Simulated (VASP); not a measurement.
# Quasiparticle energies of SnS2 (Berndtite-2T) in VASP, part 2 of 3

How does the gap of SnS2 (Berndtite-2T) change from the starting functional to GW? The cell is of the CdI2 type, one of the forms listed for this formula. The start is a cell from a database of measured crystal structures.

VASP 6.6.1, plane waves and PAW; the level of theory is named at each step.

So far. Step 2 (Ground state): The cell has a gap of 1.40 eV on mesh and path and a pressure of +4.8 GPa, which holds the misfit of the given cell and coordinates with this functional, and any error of cutoff, mesh and data sets. Forces of up to 0.13 eV/Å remain in these settings.

The database entry behind the starting cell differs from later determinations by our own check (c about 0.5 % short), so it need not match the best structure at ambient conditions.

**3. Empty bands, SOC yes, program vasp ncl**

Level of this step: PBE, spin-orbit coupling; plane waves and PAW (Sn_d_GW, S_GW) (VASP).

ALGO = Exact makes the empty bands from the converged ground state in one step. LOPTICS writes the k-derivatives of the orbitals (WAVEDER), which give the long-wavelength limit of the screening.

Input file INCAR:

```
SYSTEM = SnS2
PREC = Accurate
ENCUT = 300
ISMEAR = 0
SIGMA = 0.01
LREAL = .FALSE.
GGA = PE
LNONCOLLINEAR = .TRUE.
MAGMOM = 0 0 0 0 0 0 0 0 0
NBANDS = 408
GGA_COMPAT = .FALSE.
LASPH = .TRUE.
LSORBIT = .TRUE.
ALGO = Exact
NELM = 1
LWAVE = .TRUE.
LCHARG = .FALSE.
LOPTICS = .TRUE.
NEDOS = 1000
CSHIFT = 0.1
```

Input file POSCAR:

```
SnS2
1.0
    3.6390000000      0.0000000000      0.0000000000
   -1.8195000000      3.1514664444      0.0000000000
    0.0000000000      0.0000000000      5.8680000000
Sn S
1 2
Direct
    0.0000000000      0.0000000000      0.0000000000
    0.3333333333      0.6666666667      0.2500000000
    0.6666666667      0.3333333333      0.7500000000
```

Input file KPOINTS:

```
Automatic mesh
0
Gamma
3 3 4
0 0 0
```

Potentials, in the order of the species: Sn_d_GW and S_GW (PBE family, release 64).

The run is started by

```console
$ mpirun -np 8 vasp_ncl
```

The log of the run:

```text
[banner, memory and clock lines left out]
running    8 mpi-ranks, on    1 nodes
 distrk:  each k-point on    8 cores,    1 groups
 distr:  one band on    1 cores,    8 groups

 POSCAR found type information on POSCAR SnS
 POSCAR found :  2 types and       3 ions
 [... a notice as in an earlier step ...]

 LDA part: xc-table for (Slater+PW92), standard interpolation
 found WAVECAR, reading the header
  number of bands has changed, file:    38 present:   408
  trying to continue reading WAVECAR, but it might fail
 POSCAR, INCAR and KPOINTS ok, starting setup
 FFT: planning ... GRIDC
 FFT: planning ... GRID_SOFT
 FFT: planning ... GRID
 reading WAVECAR
 random initialization beyond band           38
 the WAVECAR file was read successfully
 initial charge from wavefunction
 entering main loop
       N       E                     dE             d eps       ncg     rms          rms(c)
DIA:   1    -0.128450559505E+02   -0.12845E+02    0.00000E+00     0   0.000E+00
   1 F= -.12845056E+02 E0= -.12845056E+02  d E =-.377276E-25  mag=    -0.0000    -0.0000     0.0000
 writing wavefunctions
 optical routines
 imaginary and real dielectric function
 recalculating local potential from charge density
 direction            1
 direction            2
 direction            3
```

Elapsed: 16 s, on 8 MPI ranks of Intel Xeon 6975P-C (Granite Rapids), shared host; peak memory 1.9 GiB.

From OUTCAR (step 3):

```text
The static configuration has the point symmetry D_3d.

 Found     10 irreducible k-points:

   k-points           NKPTS =     10   k-points in BZ     NKDIM =     10   number of bands    NBANDS=    408

   NELECT =      26.0000    total number of electrons

 E-fermi :   4.0010

 k-point     4 :       0.0000    0.0000    0.2500
  band No.  band energies     occupation
    ...
     22       3.2770      1.00000
     23       3.6031      1.00000
     24       3.6031      1.00000
     25       3.6500      1.00000
     26       3.6500      1.00000
     27       6.5668      0.00000
     28       6.5668      0.00000
     29       7.5481      0.00000
     30       7.5481      0.00000
     31       9.0004      0.00000
    ...

  Total        2.5751935      2.5751935      0.8882033      0.0000000      0.0000000      0.0000000
  in kB       61.3106050     61.3106050     21.1464818      0.0000000      0.0000000      0.0000000
  external PRESSURE =      47.9225639 kB  Pullay stress =       0.0000000 kB

 POSITION                                       TOTAL-FORCE (eV/Angst)
 -----------------------------------------------------------------------------------
      0.00000      0.00000      0.00000         0.000000      0.000000      0.000000
     -0.00000      2.10098      1.46700         0.000000      0.000000      0.134465
      1.81950      1.05049      4.40100        -0.000000     -0.000000     -0.134465
 -----------------------------------------------------------------------------------
    total drift:                               -0.000000      0.000000     -0.000000

  FREE ENERGIE OF THE ION-ELECTRON SYSTEM (eV)
  ---------------------------------------------------
  free  energy   TOTEN  =       -12.8450559505 eV

  energy  without entropy=      -12.8450559505  energy(sigma->0) =      -12.84505595

 plasma frequency squared (from intraband transitions) (eV^2)
  --------------------------------------------------------------------------------------
       0.000       0.000       0.000
       0.000       0.000      -0.000
       0.000      -0.000       0.000

[... 14 parts as in an earlier step ...]
```

The gap is read on the k-mesh alone, so it is an upper bound where the band edges lie off the mesh.

A gap read on the k-mesh alone can miss the band edges.

Numbers from this step:

- gap on the k-mesh: 1.709 eV
- least direct gap on the k-mesh: 1.942 eV

WAVECAR now holds 408 bands for 26 electrons. Its independent-particle dielectric tensor has xx, yy, zz = 14.1, 14.1, 9.3 on this mesh, which isn't tested for convergence in mesh or bands and lacks local fields.

**4. G0W0, SOC yes, bands in the sums 408**

This step: G0W0 on PBE, spin-orbit coupling; plane waves and PAW (Sn_d_GW, S_GW) (VASP 6.6.1).

One pass of GW corrects the levels to first order, with G and W from the starting orbitals.

Changes to INCAR since step 3:

```diff
@@ -13,8 +13,9 @@
 LSORBIT = .TRUE.
-ALGO = Exact
-NELM = 1
-LWAVE = .TRUE.
+ALGO = EVGW0
+NELMGW = 1
+ENCUTGW = 120
+NOMEGA = 48
+PRECFOCK = Fast
+NBANDSGW = 48
+LWAVE = .FALSE.
 LCHARG = .FALSE.
-LOPTICS = .TRUE.
-NEDOS = 1000
-CSHIFT = 0.1
```

POSCAR is that of step 3.

KPOINTS is that of step 3.

The run is started by

```console
$ mpirun -np 8 vasp_ncl
```

The log of the run:

```text
[banner, memory and clock lines left out]
running    8 mpi-ranks, on    1 nodes
 distrk:  each k-point on    8 cores,    1 groups
 distr:  one band on    1 cores,    8 groups

 POSCAR found type information on POSCAR SnS
 POSCAR found :  2 types and       3 ions
 [... a notice as in an earlier step ...]

|                                                                             |
|           W    W    AA    RRRRR   N    N  II  N    N   GGGG   !!!           |
|           W    W   A  A   R    R  NN   N  II  NN   N  G    G  !!!           |
|           W    W  A    A  R    R  N N  N  II  N N  N  G       !!!           |
|           W WW W  AAAAAA  RRRRR   N  N N  II  N  N N  G  GGG   !            |
|           WW  WW  A    A  R   R   N   NN  II  N   NN  G    G                |
|           W    W  A    A  R    R  N    N  II  N    N   GGGG   !!!           |
|                                                                             |
|     The default for ENCUTGWSOFT is different in this version of VASP.       |
|     please manually set ENCUTGWSOFT =120 in the INCAR file.                 |
|                                                                             |

 LDA part: xc-table for (Slater+PW92), standard interpolation
 found WAVECAR, reading the header
 POSCAR, INCAR and KPOINTS ok, starting setup
 FFT: planning ... GRIDC
 FFT: planning ... GRID_SOFT
 FFT: planning ... GRID
 reading WAVECAR
 the WAVECAR file was read successfully
 initial charge from wavefunction
 available memory per node:     24.25 GB, setting MAXMEM to     24828

 The Fermi energy was updated, please check that it is located mid-gap
 values below the HOMO (VB) or above the LUMO (CB) will cause erroneous energies
 E-fermi :   4.7847

 calculate exact exchange contribution
 the WAVEDER file was read successfully
energies w=
    0.000    0.000    0.755    0.000    1.506    0.000    2.252    0.000
    2.989    0.000    3.716    0.000    4.431    0.000    5.133    0.000
    5.823    0.000    6.499    0.000    7.164    0.000    7.818    0.000
    8.462    0.000    9.099    0.000    9.729    0.000   10.357    0.000
   10.982    0.000   11.609    0.000   12.240    0.000   12.878    0.000
   13.525    0.000   14.186    0.000   14.864    0.000   15.564    0.000
   16.289    0.000   17.047    0.000   17.842    0.000   18.683    0.000
   19.578    0.000   20.537    0.000   21.573    0.000   22.701    0.000
   23.941    0.000   25.315    0.000   26.854    0.000   28.597    0.000
   30.596    0.000   32.918    0.000   35.658    0.000   38.949    0.000
   42.982    0.000   48.047    0.000   54.604    0.000   63.420    0.000
   75.895    0.000   94.860    0.000  127.057    0.000  193.446    0.000
 responsefunction array rank=     216
 LDA part: xc-table for (Slater+PW92), standard interpolation

 min. memory requirement per mpi rank    201.6 MB, per node   1613.1 MB

 allocating   6 responsefunctions rank=   216
 shmem allocating  48 responsefunctions rank=   216
 response function shared by NCSHMEM nodes    1
 Doing            6  frequencies on each core in blocks of           48
NQ=   1    0.0000    0.0000    0.0000,
|.........|.........|.........|.........|.........|.........|.........|.........
 performed       1106000 updates of chi_q(r,r)
 total number of BLAS operations        343.63 Gflops
NQ=   2    0.3333    0.0000    0.0000,
|.........|.........|.........|.........|.........|.........|.........|.........
 performed       3231000 updates of chi_q(r,r)
 total number of BLAS operations        983.48 Gflops
NQ=   3    0.3333    0.3333    0.0000,
|.........|.........|.........|.........|.........|.........|.........|.........
 performed       4651000 updates of chi_q(r,r)
 total number of BLAS operations       1442.48 Gflops
NQ=   4    0.0000    0.0000    0.2500,
|.........|.........|.........|.........|.........|.........|.........|.........
 performed       6071000 updates of chi_q(r,r)
 total number of BLAS operations       1934.00 Gflops
NQ=   5    0.3333    0.0000    0.2500,
|.........|.........|.........|.........|.........|.........|.........|.........
 performed       8196000 updates of chi_q(r,r)
 total number of BLAS operations       2600.52 Gflops
NQ=   6    0.0000    0.3333    0.2500,
|.........|.........|.........|.........|.........|.........|.........|.........
 performed      10242000 updates of chi_q(r,r)
 total number of BLAS operations       3242.47 Gflops
NQ=   7    0.3333    0.3333    0.2500,
|.........|.........|.........|.........|.........|.........|.........|.........
 performed      11740000 updates of chi_q(r,r)
 total number of BLAS operations       3741.35 Gflops
NQ=   8    0.0000    0.0000    0.5000,
|.........|.........|.........|.........|.........|.........|.........|.........
 performed      12846000 updates of chi_q(r,r)
 total number of BLAS operations       4146.84 Gflops
NQ=   9    0.3333    0.0000    0.5000,
|.........|.........|.........|.........|.........|.........|.........|.........
 performed      14971000 updates of chi_q(r,r)
 total number of BLAS operations       4826.89 Gflops
NQ=  10    0.3333    0.3333    0.5000,
|.........|.........|.........|.........|.........|.........|.........|.........
 performed      16391000 updates of chi_q(r,r)
 total number of BLAS operations       5272.28 Gflops
 resolving degeneracies of screened two electron integrals

 calculate QP shifts <psi_nk| G(iteration)W_0 |psi_nk>: iteration 1
 entering main loop
```

The job ended after 4.4 min (8 MPI ranks; peak memory 2 GiB).

Parts of OUTCAR (step 4):

```text
The static configuration has the point symmetry D_3d.

 Found     10 irreducible k-points:

   k-points           NKPTS =     10   k-points in BZ     NKDIM =     36   number of bands    NBANDS=    408

   NELECT =      26.0000    total number of electrons

 E-fermi :   4.7847

 QP shifts <psi_nk| G(iteration)W_0 |psi_nk>: iteration 1
 for sc-GW calculations column KS-energies equals QP-energies in previous step
 and V_xc(KS)=  KS-energies - (<T + V_ion + V_H > + <T+V_H+V_ion>^1  + <V_x>^1)
 k-point   1 :       0.0000    0.0000    0.0000
  band No.  KS-energies  QP-energies   sigma(KS)   V_xc(KS)     V^pw_x(r,r')   Z            occupation Imag(sigma)
    ...
     23       3.5713       3.0878     -14.0635     -13.4020     -16.1682       0.7308       1.0000       0.1087
     24       3.5713       3.0878     -14.0635     -13.4020     -16.1682       0.7308       1.0000       0.1087
     25       3.9304       3.4474     -14.1270     -13.4808     -15.9294       0.7475       1.0000       0.0860
     26       3.9304       3.4474     -14.1270     -13.4808     -15.9294       0.7475       1.0000       0.0860
     27       5.8727       6.1976     -11.8075     -12.2257      -8.1312       0.7771       0.0000      -0.0679
     28       5.8727       6.1976     -11.8075     -12.2257      -8.1312       0.7771       0.0000      -0.0679
     29       7.5083       7.7930     -10.1066     -10.4682      -5.7469       0.7874       0.0000      -0.1034
     30       7.5083       7.7930     -10.1066     -10.4682      -5.7469       0.7874       0.0000      -0.1034
    ...

 k-point   2 :       0.3333    0.0000    0.0000
  band No.  KS-energies  QP-energies   sigma(KS)   V_xc(KS)     V^pw_x(r,r')   Z            occupation Imag(sigma)
    ...
     23       3.4375       2.9254     -13.6286     -12.9316     -15.6618       0.7348       1.0000       0.1042
     24       3.4375       2.9254     -13.6286     -12.9316     -15.6618       0.7348       1.0000       0.1042
     25       3.7085       3.2190     -14.1314     -13.4698     -16.1221       0.7399       1.0000       0.0986
     26       3.7085       3.2190     -14.1314     -13.4698     -16.1221       0.7399       1.0000       0.0986
     27       6.0342       6.3621     -11.6418     -12.0693      -7.9502       0.7671       0.0000      -0.0836
     28       6.0342       6.3621     -11.6418     -12.0693      -7.9502       0.7671       0.0000      -0.0836
     29       8.5750       8.8958     -10.4396     -10.8485      -6.0283       0.7845       0.0000      -0.1240
     30       8.5750       8.8958     -10.4396     -10.8485      -6.0283       0.7845       0.0000      -0.1240
    ...

 k-point   3 :       0.3333    0.3333    0.0000
  band No.  KS-energies  QP-energies   sigma(KS)   V_xc(KS)     V^pw_x(r,r')   Z            occupation Imag(sigma)
    ...
     23       2.4853       1.9196     -13.0396     -12.2592     -15.4783       0.7249       1.0000       0.1685
     24       2.4853       1.9196     -13.0396     -12.2592     -15.4783       0.7249       1.0000       0.1685
     25       2.4906       1.9250     -13.0216     -12.2418     -15.4429       0.7254       1.0000       0.1680
     26       2.4906       1.9250     -13.0216     -12.2418     -15.4429       0.7254       1.0000       0.1680
     27       5.9434       6.2524     -11.3517     -11.7536      -7.8933       0.7690       0.0000      -0.0694
     28       5.9434       6.2524     -11.3517     -11.7536      -7.8933       0.7690       0.0000      -0.0694
     29      10.7513      11.2803     -11.7190     -12.4213      -6.8222       0.7531       0.0000      -0.2188
     30      10.7513      11.2803     -11.7190     -12.4213      -6.8222       0.7531       0.0000      -0.2188
    ...

[... 8 parts as in an earlier step ...]

[... 5 further parts left out ...]
```

This step gave:

| Quantity | Value |
| --- | --- |
| quasiparticle gap on the mesh | 2.504 eV |
| smallest direct quasiparticle gap on the mesh | 2.750 eV |
| gap of the starting orbitals on the mesh | 1.709 eV |

GW takes the gap from 1.709 to 2.504 eV. The mesh misses a band edge: at the starting level the path gave a gap 0.31 eV smaller. The value holds for 408 bands, ENCUTGW = 120 eV and this mesh, and isn't shown to be converged in them.

**5. Another starting point**

This step: PBE; plane waves and PAW (Sn_d_GW, S_GW) (VASP 6.6.1).

To see what spin-orbit coupling does, the chain is made again without it, in the collinear program, without LASPH and GGA_COMPAT = .FALSE. where the first chain set them, and with about half as many bands, since a spinor band holds one electron. EDIFF is tight for accurate orbitals, and a narrow smearing avoids fractional occupations.

Input file INCAR:

```
SYSTEM = SnS2
PREC = Accurate
ENCUT = 300
EDIFF = 1E-08
NELM = 100
ISMEAR = 0
SIGMA = 0.01
LREAL = .FALSE.
ALGO = Normal
GGA = PE
NBANDS = 19
LORBIT = 11
LWAVE = .TRUE.
LCHARG = .FALSE.
KPAR = 4
```

POSCAR is that of step 4.

KPOINTS is that of step 4.

The run is started by

```console
$ mpirun -np 8 vasp_std
```

The log of the run:

```text
[banner, memory and clock lines left out]
running    8 mpi-ranks, on    1 nodes
 distrk:  each k-point on    2 cores,    4 groups
 distr:  one band on    1 cores,    2 groups

 POSCAR found type information on POSCAR SnS
 POSCAR found :  2 types and       3 ions
 [... a notice as in an earlier step ...]

 LDA part: xc-table for (Slater+PW92), standard interpolation
|                                                                             |
|           W    W    AA    RRRRR   N    N  II  N    N   GGGG   !!!           |
|           W    W   A  A   R    R  NN   N  II  NN   N  G    G  !!!           |
|           W    W  A    A  R    R  N N  N  II  N N  N  G       !!!           |
|           W WW W  AAAAAA  RRRRR   N  N N  II  N  N N  G  GGG   !            |
|           WW  WW  A    A  R   R   N   NN  II  N   NN  G    G                |
|           W    W  A    A  R    R  N    N  II  N    N   GGGG   !!!           |
|                                                                             |
|     The number of bands has been changed from the values supplied in        |
|     The orbitals not found in the WAVECAR file will be initialized with     |
|     random numbers, which is usually adequate. For correlated               |
|     calculations, however, you should redo the groundstate calculation.     |
|     I found NBANDS = 19. Now, NBANDS = 20.                                  |
|                                                                             |

 POSCAR, INCAR and KPOINTS ok, starting setup
 FFT: planning ... GRIDC
 FFT: planning ... GRID_SOFT
 FFT: planning ... GRID
 WAVECAR not read
 entering main loop
       N       E                     dE             d eps       ncg     rms          rms(c)
DAV:   1     0.128204307948E+03    0.12820E+03   -0.86776E+03   600   0.352E+03
DAV:   2    -0.371515315724E+01   -0.13192E+03   -0.12871E+03   672   0.621E+02
DAV:   3    -0.131130115943E+02   -0.93979E+01   -0.93580E+01   616   0.817E+01
DAV:   4    -0.133505538516E+02   -0.23754E+00   -0.23725E+00   660   0.110E+01
DAV:   5    -0.133671531458E+02   -0.16599E-01   -0.16597E-01   604   0.268E+00    0.917E+00
DAV:   6    -0.128121309859E+02    0.55502E+00   -0.10372E+00   648   0.305E+01    0.571E+00
DAV:   7    -0.127723093735E+02    0.39822E-01   -0.30057E-01   584   0.651E+00    0.224E+00
DAV:   8    -0.127737877767E+02   -0.14784E-02   -0.34344E-02   560   0.466E+00    0.158E-01
DAV:   9    -0.127733414457E+02    0.44633E-03   -0.56570E-03   576   0.178E+00    0.825E-02
DAV:  10    -0.127735172450E+02   -0.17580E-03   -0.96857E-04   664   0.266E-01    0.328E-02
DAV:  11    -0.127735122995E+02    0.49455E-05   -0.77094E-05   620   0.784E-02    0.111E-02
DAV:  12    -0.127735237426E+02   -0.11443E-04   -0.16406E-05   448   0.438E-02    0.446E-03
DAV:  13    -0.127735237012E+02    0.41458E-07   -0.15286E-06   644   0.234E-02    0.145E-03
DAV:  14    -0.127735237107E+02   -0.95370E-08   -0.27782E-07   464   0.509E-03    0.400E-04
DAV:  15    -0.127735236962E+02    0.14518E-07   -0.29253E-08   488   0.306E-03    0.924E-05
DAV:  16    -0.127735236891E+02    0.70295E-08   -0.38481E-09   320   0.559E-04
   1 F= -.12773524E+02 E0= -.12773524E+02  d E =-.782140E-15
 writing wavefunctions
```

Elapsed: 2.8 s, on 8 MPI ranks; peak memory 1.1 GiB; 14 s of CPU time.

From OUTCAR (step 5):

```text
   k-points           NKPTS =     10   k-points in BZ     NKDIM =     10   number of bands    NBANDS=     20

   NELECT =      26.0000    total number of electrons

 E-fermi :   3.9773

 k-point     1 :       0.0000    0.0000    0.0000
  band No.  band energies     occupation
    ...
      9       3.2638      2.00000
     10       3.2638      2.00000
     11       3.5506      2.00000
     12       3.5506      2.00000
     13       3.9263      2.00000
     14       5.8694      0.00000
     15       7.5413      0.00000
     16       9.3211      0.00000
     17       9.3211      0.00000
     18      12.8108      0.00000
    ...

  Total        2.5963723      2.5963723      0.9050924     -0.0000000      0.0000000     -0.0000000
  in kB       61.8148335     61.8148335     21.5485806     -0.0000000      0.0000000     -0.0000000
  external PRESSURE =      48.3927492 kB  Pullay stress =       0.0000000 kB

 POSITION                                       TOTAL-FORCE (eV/Angst)
 -----------------------------------------------------------------------------------
      0.00000      0.00000      0.00000        -0.000000      0.000000      0.000000
     -0.00000      2.10098      1.46700        -0.000000     -0.000000      0.138458
      1.81950      1.05049      4.40100         0.000000      0.000000     -0.138458
 -----------------------------------------------------------------------------------
    total drift:                               -0.000000      0.000000      0.000000

  FREE ENERGIE OF THE ION-ELECTRON SYSTEM (eV)
  ---------------------------------------------------
  free  energy   TOTEN  =       -12.7735236891 eV

  energy  without entropy=      -12.7735236891  energy(sigma->0) =      -12.77352369

[... 7 parts as in an earlier step ...]

[... 9 further parts left out ...]
```

Numbers from this step:

```
free energy (TOTEN)            : -12.77 eV
Fermi energy                   : 3.977 eV
pressure                       : 4.839 GPa
gap on the k-mesh              : 1.711 eV
least direct gap on the k-mesh : 1.943 eV
```

The run ends at a pressure of 4.84 GPa, with forces up to 0.14 eV/Å.

[end of part 2 of 3]

[Lines on the potential files, build, host, timing and source positions are cut from VASP's logs without a mark.]

[Logs are printed without paths, hosts, clocks, repeated set-up lines and the standing remarks that a program may print on its own settings, such as how far it seeks lower states.]

[Hosts, paths, dates, database ids (printed as entryN), source tags and the programs' standing remarks are cut or masked in the printed files.]

[Pressures printed for these runs are not shown converged in the cutoff: they can be off by several GPa and have the wrong sign.]

[In band tables of VASP the shares of atoms and orbitals are scaled to a sum of 1 inside the atoms' spheres.]
